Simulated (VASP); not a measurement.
# Al3Ga (Pm-3m) in VASP: single point with PBEsol

Aim: the single point of Al3Ga with PBEsol.

Everything below comes from runs of VASP 6.6.1. Logs are shortened: lines on timing, memory, paths and dates and some standing lists are left out, and cuts for length are marked.

## (1) The cell of the first run

Symmetry: Pm-3m, No. 221, cubic system. Conventional cell: a = 4.003 Å, b = 4.003 Å, c = 4.003 Å, α = 90.00°, β = 90.00°, γ = 90.00°. Within 3.7 Å of Al (site symmetry 4/mmm) lie 8 Al at 2.83 Å and 4 Ga at 2.83 Å. Within 3.7 Å of Ga (site symmetry m-3m) lie 12 Al at 2.83 Å.

## (2) Single point, PBEsol

Contents of INCAR:

```
SYSTEM = Al3Ga
PREC = Accurate
ENCUT = 500
EDIFF = 1E-6
ISMEAR = 0
SIGMA = 0.1
LREAL = .False.
LASPH = .True.
NELM = 120
ALGO = Normal
ISIF = 2
LWAVE = .False.
LCHARG = .True.
GGA = PS
LELF = .True.
LVHAR = .True.
NBANDS = 19
GGA_COMPAT = .False.
```

Contents of KPOINTS:

```
regular mesh
0
Gamma
  4 4 4
  0 0 0
```

Contents of POSCAR:

```
Al3Ga
1.0
    4.0027918700      0.0000000000      0.0000000000
    0.0000000000      4.0027918700      0.0000000000
    0.0000000000      0.0000000000      4.0027918700
Al Ga
3 1
Direct
    0.5000000000      0.5000000000      0.0000000000
    0.0000000000      0.5000000000      0.5000000000
    0.5000000000      0.0000000000      0.5000000000
    0.0000000000      0.0000000000      0.0000000000
```

Potentials or basis: VASP PAW PBE potentials, release 64 (Al, Ga_d).

Started as:

```console
$ cat potpaw_PBE.64/Al/POTCAR potpaw_PBE.64/Ga_d/POTCAR > POTCAR
$ mpirun -np 1 vasp_std > vasp.out
```

OUTCAR:

```text
SYSTEM = Al3Ga
   PREC = Accurate
   ENCUT = 500
   EDIFF = 1E-6
   ISMEAR = 0
   LREAL = .False.
   LASPH = .True.
   NELM = 120
   ISIF = 2
   GGA = PS

 ion  position               nearest neighbor table
   1  0.500  0.500  0.000-   2 2.83   3 2.83   4 2.83   2 2.83   3 2.83   3 2.83   4 2.83   3 2.83
                             2 2.83   4 2.83   2 2.83   4 2.83
   2  0.000  0.500  0.500-   1 2.83   3 2.83   4 2.83   1 2.83   4 2.83   3 2.83   4 2.83   4 2.83
                             1 2.83   3 2.83   1 2.83   3 2.83
   3  0.500  0.000  0.500-   1 2.83   2 2.83   4 2.83   1 2.83   4 2.83   1 2.83   2 2.83   1 2.83
                             2 2.83   4 2.83   4 2.83   2 2.83
   4  0.000  0.000  0.000-   1 2.83   2 2.83   3 2.83   2 2.83   3 2.83   1 2.83   2 2.83   2 2.83
                             1 2.83   3 2.83   3 2.83   1 2.83

  LATTYP: Found a simple cubic cell.
 ALAT       =     4.0027918700

  Lattice vectors:

 A1 = (   4.0027918700,   0.0000000000,   0.0000000000)
 A2 = (   0.0000000000,   4.0027918700,   0.0000000000)
 A3 = (   0.0000000000,   0.0000000000,   4.0027918700)

Analysis of symmetry for initial positions (statically):
=====================================================================
 Subroutine PRICEL returns:
 Original cell was already a primitive cell.

 Routine SETGRP: Setting up the symmetry group for a
 simple cubic supercell.

 Subroutine GETGRP returns: Found 48 space group operations
 (whereof 48 operations were pure point group operations)
 out of a pool of 48 trial point group operations.

The static configuration has the point symmetry O_h .

Analysis of symmetry for dynamics (positions and initial velocities):
=====================================================================
 Subroutine PRICEL returns:
 Original cell was already a primitive cell.

 Routine SETGRP: Setting up the symmetry group for a
 simple cubic supercell.

 Subroutine GETGRP returns: Found 48 space group operations
 (whereof 48 operations were pure point group operations)
 out of a pool of 48 trial point group operations.

The dynamic configuration has the point symmetry O_h .

 Subroutine INISYM returns: Found 48 space group operations
 (whereof 48 operations are pure point group operations),
 and found     1 'primitive' translations

----------------------------------------------------------------------------------------

                                     Primitive cell

[... 79 lines left out ...]
   EDIFF  = 0.1E-05   stopping-criterion for ELM
   LREAL  =      F    real-space projection
   EDIFFG = 0.1E-04   stopping-criterion for IOM
   NSW    =      0    number of steps for IOM
   IBRION =     -1    ionic relax: 0-MD 1-quasi-New 2-CG
   NFREE  =      0    steps in history (QN), initial steepest desc. (CG)
   ISIF   =      2    stress and relaxation
   ISYM   =      2    0-nonsym 1-usesym 2-fastsym
   POTIM  = 0.5000    time-step for ionic-motion
   TEBEG  =    0.0;   TEEND  =   0.0 temperature during run
   PSTRESS=    0.0 pullay stress
   NELECT =      22.0000    total number of electrons
   NUPDOWN=      -1.0000    fix difference up-down
   EMIN   =  10.00;   EMAX   =-10.00  energy-range for DOS
   EFERMI =   0.00;   METHOD = LEGACY
   ISMEAR =     0;   SIGMA  =   0.10  broadening in eV -4-tet -1-fermi 0-gaus
   EFERMI_NEDOS =   21; number of points for ismear=-14 and -15
   IALGO  =     38    algorithm
   IMIX   =      4    mixing-type and parameters
     AMIX     =   0.40;   BMIX     =  1.00
     AMIX_MAG =   1.60;   BMIX_MAG =  1.00
  volume/ion in A,a.u.               =      16.03       108.20
  Fermi-wavevector in a.u.,A,eV,Ry     =   1.146004  2.165633 17.868867  1.313325
  Thomas-Fermi vector in A             =   2.282690
   LORBIT       =      0    0 simple, 1 ext, 2 COOP (PROOUT), +10 PAW based schemes
   GGA     = PS    functional components
   LHFCALC =     F    Hartree Fock is set to
   AEXX    =    0.0000 exact exchange contribution
   IVDW    =     0    specifies the selected vdW correction
   LEPSILON=     F    determine dielectric tensor
   LRPA    =     F    only Hartree local field effects (RPA)
 non-spin polarized calculation
 Gauss-broadening in eV      SIGMA  =   0.10
  energy-cutoff  :      500.00
  volume of cell :       64.13
 maximum number of plane-waves:      1654
 NGX is ok and might be reduce to    30
   NGX = 15   NGY = 15   NGZ = 15

 number of electron      21.9999996 magnetization

 Free energy of the ion-electron system (eV)
  ---------------------------------------------------
  ext. energy  EPLUGINS =         0.00000000
  ---------------------------------------------------
  free energy    TOTEN  =       -15.49522158 eV

  energy without entropy =      -15.48286876  energy(sigma->0) =      -15.48904517

 E-fermi :   7.5879     XC(G=0): -10.7709

 val. band max:        7.5670574642   @ k =   0.5000   0.2500   0.0000
 cond. band min:       7.8811543220   @ k =   0.5000   0.2500   0.0000
 fundamental gap:      0.3140968578
 Fermi energy:         7.5878936296

 k-point     1 :       0.0000    0.0000    0.0000
  band No.  band energies     occupation
      1      -6.9189      2.00000
      2      -6.9189      2.00000
      3      -6.8931      2.00000
      4      -6.8931      2.00000
      5      -6.8931      2.00000
      6      -3.6825      2.00000
[... 197 lines left out ...]
      6       2.1125      2.00000
[... 11 lines left out ...]
     18      19.5920      0.00000
     19      19.6617      0.00000

------------------------ aborting loop because EDIFF is reached ----------------------------------------

  FORCE on cell =-STRESS in cart. coord.  units (eV):
  Direction    XX          YY          ZZ          XY          YZ          ZX
  --------------------------------------------------------------------------------------
  -------------------------------------------------------------------------------------
  Total        0.9299898      0.9299898      0.9299898      0.0000000      0.0000000     -0.0000000
  in kB       23.2327034     23.2327034     23.2327034      0.0000000      0.0000000     -0.0000000
  external PRESSURE =      23.2327034 kB  Pullay stress =       0.0000000 kB

 VOLUME and BASIS-vectors are now :
 -----------------------------------------------------------------------------
  energy-cutoff  :      500.00
  volume of cell :       64.13
      direct lattice vectors                 reciprocal lattice vectors
     4.002791870  0.000000000  0.000000000     0.249825630  0.000000000  0.000000000
     0.000000000  4.002791870  0.000000000     0.000000000  0.249825630  0.000000000
     0.000000000  0.000000000  4.002791870     0.000000000  0.000000000  0.249825630

 POSITION                                       TOTAL-FORCE (eV/Angst)
 -----------------------------------------------------------------------------------
      2.00140      2.00140      0.00000         0.000000      0.000000      0.000000
      0.00000      2.00140      2.00140         0.000000      0.000000      0.000000
      2.00140      0.00000      2.00140         0.000000      0.000000      0.000000
      0.00000      0.00000      0.00000         0.000000      0.000000      0.000000
 -----------------------------------------------------------------------------------
    total drift:                                0.000000     -0.000000      0.000000

  FREE ENERGIE OF THE ION-ELECTRON SYSTEM (eV)
  ---------------------------------------------------
  free  energy   TOTEN  =       -15.4952215761 eV

  energy  without entropy=      -15.4828687609  energy(sigma->0) =      -15.48904517
```

Run time: 13 s. Hardware: 1 thread of Intel Xeon 8481C, shared host; peak memory 0.16 GiB.

Results:

```
Free energy            : -15.4952 eV
Pressure               : 2.3 GPa
Band gap on the k mesh : zero (bands 11 and 12 overlap by 5.35 eV)
```

Levels at points of the mesh, in eV from the Fermi level:
| k point | band 9 | band 10 | band 11 | band 12 | band 13 | band 14 |
| --- | --- | --- | --- | --- | --- | --- |
| (0.00, 0.00, 0.00) | -2.67 | -2.21 | -0.78 | -0.78 | 5.91 | 5.91 |
| (0.50, 0.00, 0.00) | -0.61 | -0.21 | -0.21 | 0.40 | 0.56 | 1.14 |
| (0.50, 0.50, 0.00) | -6.27 | 1.41 | 1.59 | 2.13 | 2.13 | 2.77 |
| (0.50, 0.50, 0.50) | -4.38 | -4.37 | -3.77 | -3.77 | -3.77 | 11.80 |

Caveat: the k points lie up to 0.39 Å⁻¹ apart, too coarse for converged energies and pressures of a metal; the PAW data sets were made with another functional, which shifts forces and pressure a little.

The gap in the log of VASP goes by the Fermi energy; the results here count the filled bands.